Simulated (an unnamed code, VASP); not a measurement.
# Te2Pd (Merenskyite) in two plane-wave programs, part 2 of 2

Wanted: the spread between two codes on one cell, functional and k mesh. The cell is taken from a series of VASP runs on this material, whose earlier steps may have relaxed, scaled or displaced it; both programs get it as it stands.

VASP 6.6.1 and the unnamed code.

So far: The structure; VASP: zone-centre phonons, PBEsol.

## (3) the unnamed code: zone-centre phonons, PBEsol

Level of this step: the unnamed code beside VASP: Kohn-Sham DFT, plane waves, PBEsol (unnamed code).

The unnamed code runs on its default PAW (the set named soft_2) files.

The same cell, functional, mesh and smearing now go to the unnamed code, which takes its cutoff from its data sets.

input.yaml reads:

```yaml
crystal:
  lattice:
    - [4.0358525421, 0.0, 0.0]
    - [-2.017926271, 3.4951508274, 0.0]
    - [0.0, 0.0, 5.0868682168]
  atoms:
    - { symbol: Te, position: [0.6666666667, 0.3333333333, 0.7333521128] }
    - { symbol: Te, position: [0.3333333333, 0.6666666667, 0.2666478872] }
    - { symbol: Pd, position: [0.0, 0.0, 0.0] }
hamiltonian:
  xc: pbesol
  pseudopotentials: { kind: paw }
kpoints:
  mp_grid: { grid: [10, 10, 8] }
scf:
  occupations: { method: methfessel_paxton, width: 0.15 }
phonons:
  method: dfpt
  qpoints: [[0, 0, 0]]
```

Started as:

```sh
> dft run input.yaml --threads 4 --pin off --max-ram 9216MiB --backend cpu --events-out ev --progress --plain --runs-dir out
```

Numbers of over 12 decimals in the logs are rounded to 6 here.

What it wrote:

```text
Engine: dft, aarch64-unknown-linux-gnu
Pseudopotentials: kind: paw
Pseudopotential: Te, paw, valence charge 16, recommended cutoff 420 eV (normal), Te.paw
Pseudopotential: Pd, paw, valence charge 18, recommended cutoff 420 eV (normal), Pd.paw
Functional definition: PBEsol
  exchange = pbesol_x
  correlation = pbesol_c
Crystal: 3 atoms, lattice volume = 71.755 Å³
Basis set: ecut = 420 eV, 1397 PW (Γ), exchange–correlation on 54×54×72 points (8 copies of the dense FFT grid, shifted against one another)
Bands: 30, of which v1, the nominal top of the filled ones, is band 25 counted from 1 (24 counted from 0)
Symmetry: 12 space group operations
k-points: 227 of 800 (irreducible under 2 space group operations, time reversal used)
Non-local potential: Te, projectors of the file, l = 0: 2, l = 1: 2, l = 2: 2, l = 3: 2
Non-local potential: Pd, projectors of the file, l = 0: 2, l = 1: 2, l = 2: 2, l = 3: 1
PAW form: soft (Blöchl's): semilocal exchange-correlation on the pseudo side does not see the compensation charge
PAW frozen core: Te, regenerated for the run's functional, and the local potential with it (the file was generated under x = pbe(κ = 0.804, μ = 0.219515), c = pbe(β = 0.066725))
PAW frozen core: Pd, regenerated for the run's functional, and the local potential with it (the file was generated under x = pbe(κ = 0.804, μ = 0.219515), c = pbe(β = 0.066725))
PAW one-centre angular grid: Te, 590 points (default); XC on 64 Gauss nodes
PAW one-centre angular grid: Pd, 590 points (default); XC on 64 Gauss nodes
Initial density: superposition of atomic densities (neutral atoms: chi_scale 0, normalization atom), corrected by the library's trained network
Initial wavefunctions: pseudopotential atomic-orbital guess
Functional: x = pbesol(κ = 0.804, μ = 0.123457), c = pbesol(β = 0.046)
SCF iter   1: F=—  HF=-20710.783611 eV  |F-HF|=—  |Δ(HF+E_count)|=         —  Δρ=7.48e-3  dr2=5.14e-2  ethr=1.77e-3  ⟨swp⟩=5.9  Hψ=28781  notcnv=0
preconditioner: auto → LDOS  [metal: Δε(μ)=0.021 eV  Ē_g=8.825 eV  σ=0.150 eV  W_gap=0.12  n_scr=22 (ndim 8)  ℏωp=20.6 eV  f_vac=0.010  D(μ)=1.70/eV (n_scr^D=8)  β→1.0]
SCF iter   2: F=—  HF=-20710.778797 eV  |F-HF|=—  |Δ(HF+E_count)|=   4.81e-3  S|Δr|=    0.00e0  Δρ=4.16e-3  dr2=1.02e-2  ethr=1.03e-4  ⟨swp⟩=2.0  Hψ=14161  notcnv=0
preconditioner: auto → Kerker (q_TF=auto, 2.569 Å⁻¹)  [metal: Δε(μ)=0.017 eV  Ē_g=8.865 eV  σ=0.150 eV  W_gap=0.09  n_scr=22 (ndim 8)  ℏωp=20.6 eV  f_vac=0.006  D(μ)=1.70/eV (n_scr^D=8)  β→0.5]
SCF iter   3: F=—  HF=-20710.775490 eV  |F-HF|=—  |Δ(HF+E_count)|=   3.31e-3  S|Δr|=    0.00e0  Δρ=8.04e-4  dr2=7.77e-4  ethr=2.04e-5  ⟨swp⟩=2.8  Hψ=12591  notcnv=0
SCF iter   4: F=—  HF=-20710.775373 eV  |F-HF|=—  |Δ(HF+E_count)|=   1.17e-4  S|Δr|=    0.00e0  Δρ=1.96e-4  dr2=7.83e-5  ethr=1.55e-6  ⟨swp⟩=2.4  Hψ=10677  notcnv=0
SCF iter   5: F=—  HF=-20710.775370 eV  |F-HF|=—  |Δ(HF+E_count)|=   3.32e-6  S|Δr|=    0.00e0  Δρ=9.02e-5  dr2=1.07e-5  ethr=1.57e-7  ⟨swp⟩=2.1  Hψ=8197  notcnv=0
SCF iter   6: F=—  HF=-20710.775364 eV  |F-HF|=—  |Δ(HF+E_count)|=   5.48e-6  S|Δr|=    0.00e0  Δρ=2.79e-5  dr2=9.37e-7  ethr=2.13e-8  ⟨swp⟩=2.0  Hψ=8765  notcnv=0
SCF iter   7: F=—  HF=-20710.775364 eV  |F-HF|=—  |Δ(HF+E_count)|=   2.25e-8  S|Δr|=    0.00e0  Δρ=6.76e-6  dr2=5.74e-8  ethr=1.87e-9  ⟨swp⟩=2.0  Hψ=9228  notcnv=0
SCF iter   8: F=—  HF=-20710.775364 eV  |F-HF|=—  |Δ(HF+E_count)|=   3.86e-9  S|Δr|=    0.00e0  Δρ=2.76e-6  dr2=8.92e-9  ethr=1.15e-10  ⟨swp⟩=2.4  Hψ=11510  notcnv=0
SCF iter   9: F=—  HF=-20710.775364 eV  |F-HF|=—  |Δ(HF+E_count)|=  4.95e-10  S|Δr|=    0.00e0  Δρ=1.06e-6  dr2=1.17e-9  ethr=1.78e-11  ⟨swp⟩=2.0  Hψ=10923  notcnv=0
SCF iter  10: F=—  HF=-20710.775364 eV  |F-HF|=—  |Δ(HF+E_count)|=  1.09e-10  S|Δr|=    0.00e0  Δρ=2.31e-7  dr2=3.89e-11  ethr=2.34e-12  ⟨swp⟩=2.0  Hψ=11493  notcnv=0
SCF iter  11: F=-20710.775364 eV  HF=-20710.775364 eV  |F-HF|=7.28e-12  |Δ(HF+E_count)|=  1.46e-11  S|Δr|=    0.00e0  Δρ=6.72e-8  dr2=3.58e-12  ethr=1.00e-12  ⟨swp⟩=7.9  Hψ=30549  notcnv=0
SCF 1 converged in 11 iterations: F = -20710.775364 eV  dr2 = 3.58e-12
  greatest PAW one-centre occupation: 0.999 electrons in one spin orbital (limit 2), on the Pd atom at site 2 (counted from 0), in its partial waves of l = 0
DFPT response loops at Γ: preconditioner auto → Kerker (q_TF=auto, 2.569 Å⁻¹) (partly filled bands, converged f_vac=0.006); β = 1.00, the filter's whole step (`scf.mixing.beta` (0.50) is not read by the response loops under this deck's `scf.mixing.preconditioner`; to damp them name `kerker` or `kerker_dos`, under which they read `scf.mixing.beta`, and type it under 1.00, their step now; both keys bind the ground state too); Broyden in place of MSR1
SCF converged after 11 iterations
Stability not checked: this state was not tested for a lower state beside it, because cold or Methfessel-Paxton smearing, or corrected tetrahedra, fill the levels in a way that the test cannot read (fill_not_monotonic; see scf.lower_state_search)
Free energy (F): -20710.775364 eV
Harris-Foulkes:  -20710.775364 eV  (|F-HF|=7.28e-12)
Internal energy: -20710.773544 eV  (E = F + TS)
E sigma→0 (E₀):  -20710.774909 eV
Entropy (-TS):   -0.001821 eV (-0.607 meV/atom)
Fermi energy:    13.030721 eV
--- Per-component energies (eV) ---
  E_band       = -676.049855
  E_kinetic    = 877.232217
  E_local      = -4669.044802  (includes V_loc(G=0)·N_el)
  E_nonlocal   = -396.987874
  E_hartree    = 2512.402218
  E_xc         = -415.925590
  E_vxc        = -421.539417  (∫ρ·V_xc dr)
  E_paw        = -12854.531711  (= ΣΔE_a)
  E_vpaw       = -1090.514152  (= ΣTr[D̂ρ^β])
  E_aug_tail   = -0.000195  (compensation charges beyond the density's cutoff)
  E_ewald      = -5764.969961
  E_core_change = 1.052154  (= ΣΔE_core)
  E_smearing   = -0.001821  (= −TS)
  E_closure    = 0.000000  (closes the sum)
  Σ components = -20710.775364   (vs F -20710.775364, Δ=0.00e0)
--- Band table (eV; the first three rows and the last of 227) ---
  k-point 0: bands = [... 21 lower, 10.7043, 12.9945, 12.9945, 13.6888, 13.6888, 14.9906, 16.0137, 18.2197, ... 1 higher]
  k-point 1: bands = [... 21 lower, 10.7233, 12.7651, 12.7651, 13.9639, 13.9639, 14.5963, 16.1368, 18.4953, ... 1 higher]
  k-point 2: bands = [... 21 lower, 10.7891, 12.4280, 12.4280, 13.7041, 14.4283, 14.4283, 16.5698, 18.9729, ... 1 higher]
  k-point 226: bands = [... 21 lower, 9.9424, 10.2986, 10.8907, 11.7652, 13.4749, 14.0877, 17.5759, 18.5271, ... 1 higher]
--- Phonons (Γ-DFPT): 4 representative perturbations + reference, on 227 of 800 k-points (Σ response iterations 13) ---
  k mesh reduced under 2 symmetry operations, with k and −k counted as one. Each operation leaves every solved perturbation unchanged. A smaller set is not used because it would not reduce the number of displacements times k-points to solve
  ASR residual: 9.691e-5 → 0.000e0 eV/Å²; symmetrization residual: 3.479e-5 eV/Å²
  ASR residual per site (eV/Å²): 9.69e-5 9.69e-5 6.06e-5
  Γ frequencies (cm⁻¹): 0.00 0.00 0.00 66.39 66.39 134.52 172.47 185.10 185.10
  non-analytic LO–TO correction: not included (Born effective charges unavailable; polar crystals: no LO–TO splitting at Γ)
--- Phonons (arbitrary-q DFPT): 1 explicit q-point ---
  q = [0, 0, 0] (of the zone-centre solve; hermiticity 6.59e-6, symmetrization 7.69e-7): 0.00 0.00 0.00 66.39 66.39 134.52 172.47 185.10 185.10
  sum rule: each row above includes the acoustic sum rule's correction from the zone centre's row sums; it moved no ω² by more than (0.45 cm⁻¹)²
```

Run time: 1.9 min. Hardware: 4 threads of Arm Neoverse N1, shared host; peak memory 1.7 GiB; 6.9 min of CPU time.

## (4) Differences

Known differences besides the potentials themselves: the data sets hold 50 valence electrons in the unnamed code (default PAW (the set named soft_2) files) and 22 in VASP; the cutoff is 420 eV in the unnamed code and 450 eV in VASP; the unnamed code makes its cores anew for this functional, VASP keeps those of its PBE data sets; VASP leaves aspherical gradient terms in its spheres out (LASPH is not set), the unnamed code keeps them. Total energies have different zeros and are not compared.

Compared:

```tsv
quantity	unnamed code	VASP	difference
optical mode 1 to 2 (cm⁻¹)	66.4	66.4	-0.02 %
optical mode 3 (cm⁻¹)	134.5	135.1	-0.46 %
optical mode 4 (cm⁻¹)	172.5	172.2	+0.14 %
optical mode 5 to 6 (cm⁻¹)	185.1	185.0	+0.08 %
```

Modes are paired by rising frequency and degeneracy, not by their patterns, so a pair may still set unlike modes beside each other.

## (5) Outcome

```json
{
 "r.m.s. difference of the optical zone-centre modes, each program's sorted by frequency (zone-centre phonons, PBEsol)": "0.29 cm⁻¹"
}
```

What this shows: The r.m.s. difference of the optical zone-centre modes, each program's sorted by frequency is 0.29 cm⁻¹ (zone-centre phonons, PBEsol). How closely two codes agree says nothing of how well the functional describes the real material.

[Lines on the potential files, build, host, timing and source positions are cut from VASP's logs without a mark.]

[Logs are printed without paths, hosts, clocks, repeated set-up lines and the standing remarks that a program may print on its own settings, such as how far it seeks lower states.]

[Hosts, paths, dates, database ids (printed as entryN), source tags and the programs' standing remarks are cut or masked in the printed files.]
